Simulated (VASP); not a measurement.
# Ga16O25 (a cell with a defect) in VASP: notebook, part 2 of 2

VASP 6.6.1.

**3. Single point, PBE**

Contents of INCAR:

```
PREC = Accurate
ENCUT = 520
EDIFF = 1E-7
ISMEAR = 0
SIGMA = 0.01
LREAL = Auto
LASPH = True
NELM = 80
ALGO = Normal
ISIF = 2
LWAVE = False
LCHARG = False
GGA = PE
NBANDS = 205
```

Contents of KPOINTS:

```
Automatic mesh
0
Gamma
  1 1 1
  0.25 0.25 0.25
```

Contents of POSCAR:

```
Ga16O25
1.0
    2.5289754500      1.4601046700      4.5413080100
   -5.0579508900      2.9202093400      9.0826160100
    0.0000000000     -5.8404185800      9.0826160400
Ga O
16 25
Direct
    0.8832580786      0.4267359743      0.4307867449
    0.6750912462      0.3098272801      0.3155293312
    0.1518238381      0.0690825482      0.0715457499
    0.3769084684      0.1719733533      0.1739932233
    0.8531898231      0.4206835152      0.9365347117
    0.6473133593      0.3230094603      0.8204079975
    0.1500208559      0.0715304998      0.5716154594
    0.3621673835      0.1816228299      0.6760565986
    0.8562838135      0.9253767742      0.4282731103
    0.6404836764      0.8210591925      0.3251271708
    0.1329338888      0.5683852560      0.0710942026
    0.3422470222      0.6845149460      0.1644299883
    0.8565335454      0.9300223133      0.9257328271
    0.6408353196      0.8279564209      0.8202095787
    0.1132235440      0.5781206475      0.6002483602
    0.3514882724      0.6833225786      0.6820482411
    0.7608245772      0.2199333458      0.0258921778
    0.4514042894      0.0256295973      0.3742004313
    0.0899108669      0.3639600777      0.2170875156
    0.2688929767      0.2733464098      0.4718560771
    0.9596711378      0.1175658966      0.2750342645
    0.5498778060      0.4716684606      0.1253690966
    0.7606704378      0.2205593226      0.5271933514
    0.4486153078      0.0281741584      0.8737238943
    0.0491195168      0.3727404411      0.7322789344
    0.2573415508      0.2743347910      0.9728484644
    0.9505697762      0.1267016541      0.7751214221
    0.5558728542      0.4754104502      0.6224038912
    0.7440693955      0.7265562952      0.0218686212
    0.2311747929      0.5627213185      0.4123981381
    0.0540143662      0.8751187829      0.2207856454
    0.2448284065      0.7783048978      0.4786733398
    0.9336601677      0.6317478357      0.2640952344
    0.5579939316      0.9717716103      0.1244257712
    0.7271992573      0.7322683582      0.5353314216
    0.4464911976      0.5261090458      0.8745531787
    0.0483557278      0.8783144499      0.7243584787
    0.2515394954      0.7780043265      0.9666558373
    0.9421654268      0.6232437235      0.7872067900
    0.5552744233      0.9753606314      0.6238529005
    0.5755061584      0.5035448389      0.3334150168
```

Potentials or basis: VASP PAW PBE potentials, release 64 (Ga_d, O).

The run is started by

```console
> cat potpaw_PBE.64/Ga_d/POTCAR potpaw_PBE.64/O/POTCAR > POTCAR
> mpirun -np 1 vasp_std > vasp.out
```

Run time: 9.3 min. Hardware: 1 thread of Intel Xeon 8259CL, shared host; peak memory 0.57 GiB.

The run converged. Its results:

```
Free energy            : -239.1677 eV
Pressure               : 6.2 GPa
Largest force          : 0.260 eV/Å
Band gap on the k mesh : 2.81 eV
```

Forces in eV/Å, atoms in the order of the input:
```
Ga  -0.004  0.027 -0.007
Ga   0.004  0.002 -0.012
Ga   0.000 -0.003 -0.022
Ga  -0.002 -0.002  0.016
Ga  -0.004 -0.003  0.016
Ga   0.002 -0.012 -0.010
Ga  -0.004  0.007 -0.008
Ga   0.000 -0.004  0.007
Ga   0.004  0.012 -0.005
Ga   0.023  0.005 -0.030
Ga  -0.016 -0.007 -0.008
Ga  -0.005  0.003  0.029
Ga   0.001 -0.013  0.013
Ga  -0.002 -0.014 -0.014
Ga  -0.008  0.015 -0.016
Ga   0.005 -0.002  0.005
O    0.000  0.005 -0.005
O   -0.002 -0.006 -0.001
O    0.014 -0.002  0.015
O    0.015  0.003  0.002
O    0.002  0.001  0.000
O   -0.007 -0.005  0.001
O   -0.001  0.007  0.008
O   -0.006  0.005  0.001
O    0.009  0.008  0.003
O   -0.005  0.000 -0.005
O    0.000 -0.001  0.008
O   -0.012 -0.004  0.000
O    0.005 -0.004  0.006
O   -0.201 -0.157 -0.052
O   -0.009  0.000  0.010
O    0.003 -0.006 -0.001
O   -0.008  0.003 -0.008
O    0.001 -0.001 -0.004
O    0.000  0.003  0.010
O    0.005  0.001  0.001
O    0.005 -0.002 -0.006
O   -0.002  0.015 -0.017
O   -0.006 -0.011  0.009
O    0.004 -0.005 -0.003
O    0.203  0.140  0.072
```

Stress tensor (GPa, compression positive):
```
 7.17  0.67 -0.19
 0.67  6.24 -1.31
-0.19 -1.31  5.24
```

Levels at points of the mesh, in eV from the valence-band top:
```tsv
k point	band 177	band 178	band 179	band 180	band 181	band 182
(0.25, 0.25, 0.25)	-0.88	-0.38	0.00	2.82	4.88	5.24
```

Caveat: the k points lie up to 1.17 Å⁻¹ apart.

**4. Single point, PBE**

Contents of INCAR:

```
ALGO     = Normal         # electronic algorithm
EDIFF    = 1E-6           # SCF threshold, eV
ENCUT    = 520            # plane-wave cutoff, eV
GGA      = PE             # functional
ISIF     = 2              # what is computed and relaxed
ISMEAR   = 0              # smearing method
LASPH    = T              # aspherical terms in the spheres
LCHARG   = F              # write CHGCAR
LREAL    = Auto         
LWAVE    = F              # write WAVECAR
NBANDS   = 205            # bands
NELM     = 100            # most SCF steps
PREC     = Accurate       # precision mode
SIGMA    = 0.01           # smearing width, eV
```

KPOINTS is that of step 3.

Edit POSCAR of step 3 so:

```diff
@@ -2,5 +2,5 @@
 1.0
-    2.5289754500      1.4601046700      4.5413080100
-   -5.0579508900      2.9202093400      9.0826160100
-    0.0000000000     -5.8404185800      9.0826160400
+    2.5289754451      1.4601046709      4.5413080054
+   -5.0579508901      2.9202093417      9.0826160107
+    0.0000000000     -5.8404185822      9.0826160433
 Ga O
```

Potentials or basis: VASP PAW PBE potentials, release 64 (Ga_d, O).

The run is started by

```console
> cat potpaw_PBE.64/Ga_d/POTCAR potpaw_PBE.64/O/POTCAR > POTCAR
> mpirun -np 1 vasp_std > vasp.out
```

OUTCAR:

```text
EDIFF = 1E-6
   ENCUT = 520
   GGA = PE
   ISIF = 2
   ISMEAR = 0
   LASPH = T
   LREAL = Auto
   NELM = 100
   PREC = Accurate

 ion  position               nearest neighbor table
   1  0.883  0.427  0.431-  20 1.90  28 1.94  33 1.97  41 2.00  23 2.18  19 2.25
   2  0.675  0.310  0.316-  21 1.88  41 1.94  20 1.97  22 1.98  23 2.14  19 2.14
   3  0.152  0.069  0.072-  24 1.94  17 1.94  31 1.94  21 2.07  34 2.09  26 2.11   4 2.89
   4  0.377  0.172  0.174-  19 1.89  17 1.92  18 1.94  34 2.06  26 2.11  21 2.15   3 2.89
   5  0.853  0.421  0.937-  22 1.91  26 1.95  39 1.99  17 2.05  25 2.07  36 2.13  15 2.84   6 2.88

   6  0.647  0.323  0.820-  27 1.94  26 1.95  28 1.96  25 2.08  36 2.09  17 2.13   5 2.88
   7  0.150  0.072  0.572-  23 1.93  37 1.94  18 1.96  40 2.09  27 2.11  20 2.12   8 2.91
   8  0.362  0.182  0.676-  23 1.94  24 1.95  25 1.96  20 2.08  40 2.12  27 2.13   7 2.91
   9  0.856  0.925  0.428-  21 1.94  32 1.95  40 1.96  35 2.05  18 2.09  31 2.12  10 2.86
  10  0.640  0.821  0.325-  32 1.95  33 1.96  34 1.96  18 2.09  31 2.12  35 2.13   9 2.86
  11  0.133  0.568  0.071-  19 1.92  36 1.94  29 1.95  33 2.06  22 2.16  38 2.18  12 2.86
  12  0.342  0.685  0.164-  31 1.94  29 1.96  38 2.00  22 2.09  30 2.10  33 2.10  41 2.13  11 2.86
[... 285 lines left out ...]
      3     -13.6381      2.00000
      4     -13.5450      2.00000
      5     -13.4852      2.00000
      6     -13.4616      2.00000
[... 183 lines left out ...]
    190      11.0108      0.00000
    191      11.0912      0.00000
 [bands above 191 left out]

------------------------ aborting loop because EDIFF is reached ----------------------------------------

  FORCE on cell =-STRESS in cart. coord.  units (eV):
  Direction    XX          YY          ZZ          XY          YZ          ZX
  --------------------------------------------------------------------------------------
  -------------------------------------------------------------------------------------
  Total       18.0095644     15.6823445     13.1551928      1.6837551     -3.2846199     -0.4845419
  in kB       71.6956807     62.4310694     52.3705339      6.7029921    -13.0759999     -1.9289507
  external PRESSURE =      62.1657614 kB  Pullay stress =       0.0000000 kB

 VOLUME and BASIS-vectors are now :
 -----------------------------------------------------------------------------
  energy-cutoff  :      520.00
  volume of cell :      402.46
      direct lattice vectors                 reciprocal lattice vectors
     2.528975445  1.460104671  4.541308005     0.197708523  0.114147069  0.073400291
    -5.057950890  2.920209342  9.082616011    -0.098854262  0.057073535  0.036700146
     0.000000000 -5.840418582  9.082616043     0.000000000 -0.114147069  0.036700146

 POSITION                                       TOTAL-FORCE (eV/Angst)
 -----------------------------------------------------------------------------------
      0.07533      0.01983     11.79970        -0.004246      0.026777     -0.006952
      0.14020      0.04764      8.74567         0.004295      0.002395     -0.011686
      0.03454      0.00556      1.96675         0.000312     -0.002931     -0.022233
      0.08336      0.03633      4.85394        -0.002089     -0.001899      0.015522
      0.02990     -2.99552     16.20169        -0.004247     -0.003303      0.016263
      0.00327     -2.90313     13.32487         0.002050     -0.012475     -0.010346
[... 33 lines left out ...]
     -3.52905      0.01545     17.04671         0.003652     -0.004746     -0.003075
     -1.09146      0.36347     10.21534         0.202014      0.140116      0.072230
 -----------------------------------------------------------------------------------
    total drift:                                0.007241     -0.004662     -0.007963

  FREE ENERGIE OF THE ION-ELECTRON SYSTEM (eV)
  ---------------------------------------------------
  free  energy   TOTEN  =      -239.1676508976 eV

  energy  without entropy=     -239.1676508976  energy(sigma->0) =     -239.16765090
```

Run time: 10 min. Hardware: 1 thread of Intel Xeon 8259CL, shared host; peak memory 0.57 GiB.

What came out:

- Free energy: -239.1677 eV
- Pressure: 6.2 GPa
- Largest force: 0.260 eV/Å
- Band gap on the k mesh: 2.81 eV

Forces on the atoms (eV/Å):
```
Ga  -0.004  0.027 -0.007
Ga   0.004  0.002 -0.012
Ga   0.000 -0.003 -0.022
Ga  -0.002 -0.002  0.016
Ga  -0.004 -0.003  0.016
Ga   0.002 -0.012 -0.010
Ga  -0.004  0.007 -0.008
Ga   0.000 -0.004  0.007
Ga   0.004  0.012 -0.005
Ga   0.023  0.005 -0.030
Ga  -0.016 -0.007 -0.008
Ga  -0.005  0.003  0.029
Ga   0.001 -0.013  0.013
Ga  -0.002 -0.014 -0.014
Ga  -0.008  0.015 -0.016
Ga   0.005 -0.002  0.005
O    0.000  0.005 -0.005
O   -0.002 -0.005 -0.001
O    0.014 -0.002  0.015
O    0.015  0.003  0.002
O    0.002  0.001  0.000
O   -0.007 -0.005  0.001
O   -0.001  0.007  0.008
O   -0.006  0.005  0.001
O    0.009  0.008  0.003
O   -0.005  0.000 -0.005
O    0.000 -0.001  0.008
O   -0.012 -0.004  0.000
O    0.005 -0.004  0.006
O   -0.201 -0.157 -0.052
O   -0.009  0.001  0.010
O    0.003 -0.006 -0.001
O   -0.008  0.003 -0.008
O    0.001 -0.001 -0.003
O    0.000  0.003  0.010
O    0.005  0.001  0.001
O    0.005 -0.002 -0.006
O   -0.002  0.015 -0.017
O   -0.006 -0.011  0.009
O    0.004 -0.005 -0.003
O    0.202  0.140  0.072
```

Levels at points of the mesh, in eV from the valence-band top:
| k point | band 175 | band 176 | band 177 | band 178 | band 179 | band 180 | band 181 | band 182 | band 183 | band 184 |
| --- | --- | --- | --- | --- | --- | --- | --- | --- | --- | --- |
| (0.25, 0.25, 0.25) | -0.98 | -0.94 | -0.88 | -0.38 | 0.00 | 2.81 | 4.88 | 5.24 | 5.30 | 5.44 |

Caveat: the k points lie up to 1.17 Å⁻¹ apart.
